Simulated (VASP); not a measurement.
# ZnSnSb2 (P-4m2) in VASP: further runs

ZnSnSb2 is run at these levels: r2SCAN; tasks: single point.

Program: VASP 6.6.1. These are calculated values, not measurements. Logs are shortened: lines on timing, memory, paths and dates and some standing lists are left out, and cuts for length are marked.

### 1 The cell of the first run

It takes space group P-4m2 (No. 115, tetragonal). Conventional cell: a = 4.299 Å, b = 4.299 Å, c = 6.014 Å, α = 90.00°, β = 90.00°, γ = 90.00°. Within 3.3 Å of Zn (site symmetry -4m2) lie 4 Sb at 2.53 Å. Sn (site symmetry -4m2) has 4 Sb at 2.72 Å within 3.6 Å. Within 3.3 Å of Sb (site symmetry 2mm) lie 2 Zn at 2.53 Å and 2 Sn at 2.72 Å.

### 2 Single point, r2SCAN

File POSCAR:

```
ZnSnSb2
1.0
    4.2985207467      0.0000000000      0.0000000000
    0.0000000000      4.2985207467      0.0000000000
    0.0000000000      0.0000000000      6.0137513105
Zn Sn Sb
1 1 2
Direct
    0.0000000000      0.0000000000      0.0000000000
    0.5000000000      0.5000000000      0.5000000000
    0.0000000000      0.5000000000      0.2224030000
    0.5000000000      0.0000000000      0.7775970000
```

File INCAR.step1:

```
PREC = Accurate
ENCUT = 520
ISMEAR = -1
SIGMA = 0.05
LREAL = False
LASPH = True
NELM = 100
NBANDS = 26
GGA = PE
ALGO = Normal
EDIFF = 1E-4
LWAVE = True
LCHARG = False
```

File INCAR.step2:

```
PREC = Accurate
ENCUT = 520
EDIFF = 1E-6
ISMEAR = -1
SIGMA = 0.05
LREAL = False
LASPH = True
NELM = 100
ALGO = Normal
ISIF = 2
LWAVE = False
LCHARG = False
METAGGA = R2SCAN
LMIXTAU = True
NBANDS = 26
ISTART = 1
```

File KPOINTS:

```
Automatic mesh
0
Gamma
  4 4 4
```

Potentials or basis: VASP PAW PBE potentials, release 64 (Zn, Sn_d, Sb).

Started as:

```
$ cat potpaw_PBE.64/Zn/POTCAR potpaw_PBE.64/Sn_d/POTCAR potpaw_PBE.64/Sb/POTCAR > POTCAR
$ cp INCAR.step1 INCAR
$ mpirun -np 1 vasp_std > vasp.out
$ cp INCAR.step2 INCAR
$ mpirun -np 1 vasp_std > vasp.out
```

OUTCAR:

```text
PREC = Accurate
   ENCUT = 520
   EDIFF = 1E-6
   ISMEAR = -1
   LREAL = False
   LASPH = True
   NELM = 100
   ISIF = 2
   METAGGA = R2SCAN
   ISTART = 1

 ion  position               nearest neighbor table
   1  0.000  0.000  0.000-   3 2.53   4 2.53   3 2.53   4 2.53
   2  0.500  0.500  0.500-   3 2.72   4 2.72   4 2.72   3 2.72
   3  0.000  0.500  0.222-   1 2.53   1 2.53   2 2.72   2 2.72
   4  0.500  0.000  0.778-   1 2.53   1 2.53   2 2.72   2 2.72

  LATTYP: Found a simple tetragonal cell.
 ALAT       =     4.2985207467
 C/A-ratio  =     1.3990280994

  Lattice vectors:

 A1 = (   4.2985207467,   0.0000000000,   0.0000000000)
 A2 = (   0.0000000000,   4.2985207467,   0.0000000000)
 A3 = (   0.0000000000,   0.0000000000,   6.0137513105)

Analysis of symmetry for initial positions (statically):
=====================================================================
 Subroutine PRICEL returns:
 Original cell was already a primitive cell.

 Routine SETGRP: Setting up the symmetry group for a
 simple tetragonal supercell.

 Subroutine GETGRP returns: Found  8 space group operations
 (whereof  8 operations were pure point group operations)
 out of a pool of 16 trial point group operations.

The static configuration has the point symmetry D_2d.

Analysis of symmetry for dynamics (positions and initial velocities):
=====================================================================
 Subroutine PRICEL returns:
 Original cell was already a primitive cell.

 Routine SETGRP: Setting up the symmetry group for a
 simple tetragonal supercell.

 Subroutine GETGRP returns: Found  8 space group operations
 (whereof  8 operations were pure point group operations)
 out of a pool of 16 trial point group operations.

The dynamic configuration has the point symmetry D_2d.

 Subroutine INISYM returns: Found  8 space group operations
 (whereof  8 operations are pure point group operations),
 and found     1 'primitive' translations

----------------------------------------------------------------------------------------

                                     Primitive cell

  volume of cell :     111.1178

  direct lattice vectors                    reciprocal lattice vectors
     4.298520747  0.000000000  0.000000000     0.232638170  0.000000000  0.000000000
     0.000000000  4.298520747  0.000000000     0.000000000  0.232638170  0.000000000
     0.000000000  0.000000000  6.013751311     0.000000000  0.000000000  0.166285559

  length of vectors
     4.298520747  4.298520747  6.013751311     0.232638170  0.232638170  0.166285559

  position of ions in fractional coordinates (direct lattice)
     0.000000000  0.000000000  0.000000000
     0.500000000  0.500000000  0.500000000
     0.000000000  0.500000000  0.222403000
     0.500000000  0.000000000  0.777597000

  ion indices of the primitive-cell ions
   primitive index   ion index
                 1           1
                 2           2
                 3           3
                 4           4

----------------------------------------------------------------------------------------

 KPOINTS: Automatic mesh

Automatic generation of k-mesh.
 Grid dimensions read from file:
 generate k-points for:    4    4    4

 Generating k-lattice:

  Cartesian coordinates                     Fractional coordinates (reciprocal lattice)
     0.058159542  0.000000000  0.000000000     0.250000000  0.000000000  0.000000000
     0.000000000  0.058159542  0.000000000     0.000000000  0.250000000  0.000000000
     0.000000000  0.000000000  0.041571390     0.000000000  0.000000000  0.250000000

  Length of vectors
     0.058159542  0.058159542  0.041571390

  Shift w.r.t. Gamma in fractional coordinates (k-lattice)
     0.000000000  0.000000000  0.000000000

 Subroutine IBZKPT returns following result:
 ===========================================

 Found     18 irreducible k-points:

 Following reciprocal coordinates:
            Coordinates               Weight
  0.000000  0.000000  0.000000      1.000000
  0.250000  0.000000  0.000000      4.000000
  0.500000  0.000000  0.000000      2.000000
  0.250000  0.250000  0.000000      4.000000
  0.500000  0.250000  0.000000      4.000000
  0.500000  0.500000  0.000000      1.000000
[... 10 lines left out ...]
  0.500000  0.250000  0.500000      4.000000
  0.500000  0.500000  0.500000      1.000000
   k-points           NKPTS =     18   k-points in BZ     NKDIM =     18   number of bands    NBANDS=     26
   number of dos      NEDOS =    301   number of ions     NIONS =      4
   total plane-waves  NPLWV =  49152
   dimension x,y,z NGX =    32 NGY =   32 NGZ =   48
   dimension x,y,z NGXF=    64 NGYF=   64 NGZF=   96
   ions per type =               1   1   2
   NGX,Y,Z   is equivalent  to a cutoff of  12.38, 12.38, 13.27 a.u.
   NGXF,Y,Z  is equivalent  to a cutoff of  24.75, 24.75, 26.54 a.u.
 SYSTEM =  unknown system
   PREC   = accura    normal or accurate (medium, high low for compatibility)
   ISTART =      1    job   : 0-new  1-cont  2-samecut
   ICHARG =      0    charge: 1-file 2-atom 10-const
   ISPIN  =      1    spin polarized calculation?
   LNONCOLLINEAR =      F non collinear calculations
   LSORBIT =      F    spin-orbit coupling
   LASPH  =      T    aspherical Exc in radial PAW
   ENCUT  =  520.0 eV  38.22 Ry    6.18 a.u.   7.99  7.99 11.18*2*pi/ulx,y,z
   NELM   =    100;   NELMIN=  2; NELMDL=  0     # of ELM steps
   EDIFF  = 0.1E-05   stopping-criterion for ELM
   LREAL  =      F    real-space projection
   EDIFFG = 0.1E-04   stopping-criterion for IOM
   NSW    =      0    number of steps for IOM
   IBRION =     -1    ionic relax: 0-MD 1-quasi-New 2-CG
   NFREE  =      0    steps in history (QN), initial steepest desc. (CG)
   ISIF   =      2    stress and relaxation
   ISYM   =      2    0-nonsym 1-usesym 2-fastsym
   POTIM  = 0.5000    time-step for ionic-motion
   TEBEG  =    0.0;   TEEND  =   0.0 temperature during run
   PSTRESS=    0.0 pullay stress
   NELECT =      36.0000    total number of electrons
   NUPDOWN=      -1.0000    fix difference up-down
   EMIN   =  10.00;   EMAX   =-10.00  energy-range for DOS
   EFERMI =   0.00;   METHOD = LEGACY
   ISMEAR =    -1;   SIGMA  =   0.05  broadening in eV -4-tet -1-fermi 0-gaus
   EFERMI_NEDOS =   21; number of points for ismear=-14 and -15
   IALGO  =     38    algorithm
   IMIX   =      4    mixing-type and parameters
     AMIX     =   0.40;   BMIX     =  1.00
     AMIX_MAG =   1.60;   BMIX_MAG =  1.00
  volume/ion in A,a.u.               =      27.78       187.46
  Fermi-wavevector in a.u.,A,eV,Ry     =   1.124384  2.124777 17.201008  1.264238
  Thomas-Fermi vector in A             =   2.261055
   LORBIT       =      0    0 simple, 1 ext, 2 COOP (PROOUT), +10 PAW based schemes
   METAGGA = R2SCAN    functional components
   LHFCALC =     F    Hartree Fock is set to
   AEXX    =    0.0000 exact exchange contribution
   IVDW    =     0    specifies the selected vdW correction
   LEPSILON=     F    determine dielectric tensor
   LRPA    =     F    only Hartree local field effects (RPA)
 non-spin polarized calculation
  energy-cutoff  :      520.00
  volume of cell :      111.12
 maximum number of plane-waves:      3020
 NGX is ok and might be reduce to    32
   NGX = 15   NGY = 15   NGZ = 23

 number of electron      36.0000034 magnetization

 Free energy of the ion-electron system (eV)
  ---------------------------------------------------
  ext. energy  EPLUGINS =         0.00000000
  ---------------------------------------------------
  free energy    TOTEN  =       -85.00225619 eV

  energy without entropy =      -84.99746655  energy(sigma->0) =      -84.99986137

 E-fermi :   5.9357     XC(G=0):  -9.9989

 val. band max:        5.9118476868   @ k =   0.0000   0.0000   0.0000
 cond. band min:       5.9769880865   @ k =   0.5000   0.0000   0.5000
 fundamental gap:      0.0651403997
 Fermi energy:         5.9357423261

 k-point     1 :       0.0000    0.0000    0.0000
  band No.  band energies     occupation
      1     -16.8330      2.00000
      2     -16.8262      2.00000
      3     -16.8262      2.00000
      4     -16.7856      2.00000
      5     -16.7536      2.00000
      6      -6.7418      2.00000
[... 18 lines left out ...]
     25      12.1620      0.00000
     26      14.6579      0.00000

 k-point     2 :       0.2500    0.0000    0.0000
  band No.  band energies     occupation
      1     -16.8372      2.00000
      2     -16.8258      2.00000
      3     -16.8211      2.00000
      4     -16.7835      2.00000
      5     -16.7558      2.00000
      6      -6.3081      2.00000
[... 18 lines left out ...]
     25      12.9331      0.00000
     26      13.2474      0.00000

 k-point     3 :       0.5000    0.0000    0.0000
  band No.  band energies     occupation
      1     -16.8429      2.00000
      2     -16.8254      2.00000
      3     -16.8152      2.00000
      4     -16.7805      2.00000
      5     -16.7580      2.00000
      6      -5.4706      2.00000
[... 18 lines left out ...]
     25      11.7566      0.00000
     26      11.9773      0.00000

 k-point     4 :       0.2500    0.2500    0.0000
  band No.  band energies     occupation
      1     -16.8372      2.00000
      2     -16.8341      2.00000
      3     -16.8102      2.00000
      4     -16.7823      2.00000
      5     -16.7581      2.00000
      6      -5.8715      2.00000
[... 18 lines left out ...]
     25      12.0578      0.00000
     26      12.2606      0.00000

 k-point     5 :       0.5000    0.2500    0.0000
  band No.  band energies     occupation
      1     -16.8424      2.00000
      2     -16.8348      2.00000
      3     -16.8027      2.00000
      4     -16.7801      2.00000
      5     -16.7605      2.00000
      6      -5.0109      2.00000
[... 18 lines left out ...]
     25      13.4650      0.00000
     26      14.4364      0.00000

 k-point     6 :       0.5000    0.5000    0.0000
  band No.  band energies     occupation
      1     -16.8418      2.00000
      2     -16.8418      2.00000
      3     -16.7932      2.00000
      4     -16.7792      2.00000
      5     -16.7630      2.00000
      6      -4.1775      2.00000
[... 253 lines left out ...]
 k-point    15 :       0.5000    0.0000    0.5000
  band No.  band energies     occupation
      1     -16.8432      2.00000
      2     -16.8255      2.00000
      3     -16.8152      2.00000
      4     -16.7802      2.00000
      5     -16.7580      2.00000
      6      -5.3451      2.00000
[... 18 lines left out ...]
     25      12.1974      0.00000
     26      12.6105      0.00000

 k-point    16 :       0.2500    0.2500    0.5000
  band No.  band energies     occupation
      1     -16.8374      2.00000
      2     -16.8343      2.00000
      3     -16.8103      2.00000
      4     -16.7820      2.00000
      5     -16.7581      2.00000
      6      -5.3991      2.00000
[... 18 lines left out ...]
     25      11.6718      0.00000
     26      11.8489      0.00000

 k-point    17 :       0.5000    0.2500    0.5000
  band No.  band energies     occupation
      1     -16.8426      2.00000
      2     -16.8350      2.00000
      3     -16.8027      2.00000
      4     -16.7798      2.00000
      5     -16.7604      2.00000
      6      -4.9003      2.00000
[... 18 lines left out ...]
     25      12.6721      0.00000
     26      13.1684      0.00000

 k-point    18 :       0.5000    0.5000    0.5000
  band No.  band energies     occupation
      1     -16.8420      2.00000
      2     -16.8420      2.00000
      3     -16.7932      2.00000
      4     -16.7789      2.00000
      5     -16.7629      2.00000
      6      -4.1498      2.00000
[... 18 lines left out ...]
     25      11.4920      0.00000
     26      11.5038      0.00000

------------------------ aborting loop because EDIFF is reached ----------------------------------------

  FORCE on cell =-STRESS in cart. coord.  units (eV):
  Direction    XX          YY          ZZ          XY          YZ          ZX
  --------------------------------------------------------------------------------------
  -------------------------------------------------------------------------------------
  Total        6.0619981      6.0619981      5.6652567      0.0000000      0.0000000      0.0000000
  in kB       87.4063243     87.4063243     81.6858171      0.0000000      0.0000000      0.0000000
  external PRESSURE =      85.4994886 kB  Pullay stress =       0.0000000 kB

 VOLUME and BASIS-vectors are now :
 -----------------------------------------------------------------------------
  energy-cutoff  :      520.00
  volume of cell :      111.12
      direct lattice vectors                 reciprocal lattice vectors
     4.298520747  0.000000000  0.000000000     0.232638170  0.000000000  0.000000000
     0.000000000  4.298520747  0.000000000     0.000000000  0.232638170  0.000000000
     0.000000000  0.000000000  6.013751311     0.000000000  0.000000000  0.166285559

 POSITION                                       TOTAL-FORCE (eV/Angst)
 -----------------------------------------------------------------------------------
      0.00000      0.00000      0.00000         0.000000     -0.000000      0.000000
      2.14926      2.14926      3.00688        -0.000000      0.000000      0.000000
      0.00000      2.14926      1.33748         0.000000     -0.000000     -0.217986
      2.14926      0.00000      4.67627         0.000000     -0.000000      0.217986
 -----------------------------------------------------------------------------------
    total drift:                                0.000000      0.000000     -0.000000

  FREE ENERGIE OF THE ION-ELECTRON SYSTEM (eV)
  ---------------------------------------------------
  free  energy   TOTEN  =       -85.0022561895 eV

  energy  without entropy=      -84.9974665453  energy(sigma->0) =      -84.99986137
```

Wall time 78 s (1 thread of Intel Xeon 6975P-C (Granite Rapids), shared host); peak memory 0.25 GiB.

What came out:

```yaml
Free_energy: -85.0023 eV
Pressure: 8.5 GPa
Largest_force: 0.218 eV/Å
Band_gap_on_the_k_mesh: 0.07 eV (least direct gap 0.35 eV)
```

Forces in eV/Å, atoms in the order of the input:
```
Zn   0.000  0.000  0.000
Sn   0.000  0.000  0.000
Sb   0.000  0.000 -0.218
Sb   0.000  0.000  0.218
```

Stress tensor (GPa, compression positive):
```
8.74 0.00 0.00
0.00 8.74 0.00
0.00 0.00 8.17
```

Levels at points of the mesh, in eV from the valence-band top:
```tsv
k point	band 15	band 16	band 17	band 18	band 19	band 20	band 21	band 22
(0.00, 0.00, 0.00)	-3.24	-0.24	0.00	0.00	0.35	1.15	1.89	2.64
(0.50, 0.00, 0.00)	-4.12	-3.39	-2.06	-1.08	1.62	2.99	3.84	4.13
(0.50, 0.50, 0.00)	-3.80	-3.15	-3.15	-2.24	0.11	1.02	1.02	2.08
(0.00, 0.00, 0.50)	-2.44	-2.44	-1.76	-1.76	0.95	1.32	3.21	3.34
(0.50, 0.00, 0.50)	-1.97	-1.81	-1.00	-0.97	0.07	1.71	3.00	3.56
(0.50, 0.50, 0.50)	-4.55	-3.84	-3.84	-3.11	3.18	3.86	3.86	4.37
```

Caveat: the cell stands under pressure; the PAW data sets were made with another functional, which shifts forces and pressure a little; spin-orbit coupling is left out, which moves the levels of the heavy elements.

### 3 Single point, r2SCAN

This run uses another cell than the first one, of 29.04 Å³/atom.

File POSCAR:

```
ZnSnSb2
1.0
    4.3626872328      0.0000000000      0.0000000000
    0.0000000000      4.3626872328      0.0000000000
    0.0000000000      0.0000000000      6.1035220277
Zn Sn Sb
1 1 2
Direct
    0.0000000000      0.0000000000      0.0000000000
    0.5000000000      0.5000000000      0.5000000000
    0.0000000000      0.5000000000      0.2224030000
    0.5000000000      0.0000000000      0.7775970000
```

File INCAR.step1:

```
PREC     = Accurate       # precision mode
ENCUT    = 520            # plane-wave cutoff, eV
ISMEAR   = -1             # smearing method
SIGMA    = 0.05           # smearing width, eV
LREAL    = F              # projectors in reciprocal space
LASPH    = T              # aspherical terms in the spheres
NELM     = 100            # most SCF steps
NBANDS   = 26             # bands
GGA      = PE             # functional
ALGO     = Normal         # electronic algorithm
EDIFF    = 1E-4           # SCF threshold, eV
LWAVE    = T              # write WAVECAR
LCHARG   = F              # write CHGCAR
```

File INCAR.step2:

```
PREC     = Accurate       # precision mode
ENCUT    = 520            # plane-wave cutoff, eV
EDIFF    = 1E-7           # SCF threshold, eV
ISMEAR   = -1             # smearing method
SIGMA    = 0.05           # smearing width, eV
LREAL    = F              # projectors in reciprocal space
LASPH    = T              # aspherical terms in the spheres
NELM     = 100            # most SCF steps
ALGO     = Normal         # electronic algorithm
ISIF     = 2              # what is computed and relaxed
LWAVE    = F              # write WAVECAR
LCHARG   = F              # write CHGCAR
METAGGA  = R2SCAN         # meta-GGA
LMIXTAU  = T            
NBANDS   = 26             # bands
ISTART   = 1
```

File KPOINTS:

```
regular mesh
0
Gamma
  4 4 4
```

Potentials or basis: VASP PAW PBE potentials, release 64 (Zn, Sn_d, Sb).

Started as:

```
$ cat potpaw_PBE.64/Zn/POTCAR potpaw_PBE.64/Sn_d/POTCAR potpaw_PBE.64/Sb/POTCAR > POTCAR
$ cp INCAR.step1 INCAR
$ mpirun -np 1 vasp_std > vasp.out
$ cp INCAR.step2 INCAR
$ mpirun -np 1 vasp_std > vasp.out
```

It took 89 s on 1 thread of Intel Xeon 6975P-C (Granite Rapids), shared host; peak memory 0.25 GiB.

It converged, with:

```
Free energy            : -85.2152 eV
Pressure               : 5.1 GPa
Largest force          : 0.130 eV/Å
Band gap on the k mesh : zero (bands 18 and 19 overlap by 0.02 eV)
```

Forces in eV/Å, atoms in the order of the input:
```
Zn   0.000  0.000  0.000
Sn   0.000  0.000  0.000
Sb   0.000  0.000 -0.130
Sb   0.000  0.000  0.130
```

Stress tensor (GPa, compression positive):
```
5.29 0.00 0.00
0.00 5.29 0.00
0.00 0.00 4.71
```

Levels at points of the mesh, in eV from the Fermi level:
```csv
k point,band 15,band 16,band 17,band 18,band 19,band 20,band 21,band 22
"(0.00, 0.00, 0.00)",-3.04,-0.24,0.01,0.01,0.23,1.25,1.83,2.67
"(0.50, 0.00, 0.00)",-3.88,-3.19,-1.94,-0.99,1.59,2.98,3.79,4.03
"(0.50, 0.50, 0.00)",-3.59,-2.96,-2.96,-2.07,0.17,1.12,1.12,2.17
"(0.00, 0.00, 0.50)",-2.29,-2.29,-1.63,-1.63,1.03,1.35,3.17,3.37
"(0.50, 0.00, 0.50)",-1.86,-1.72,-0.91,-0.90,-0.01,1.65,3.01,3.58
"(0.50, 0.50, 0.50)",-4.31,-3.60,-3.60,-2.88,3.04,3.83,3.83,4.37
```

Caveat: the k points lie up to 0.36 Å⁻¹ apart; the PAW data sets were made with another functional, which shifts forces and pressure a little; spin-orbit coupling is left out, which moves the levels of the heavy elements.

(Continued in part 2 of 2.)
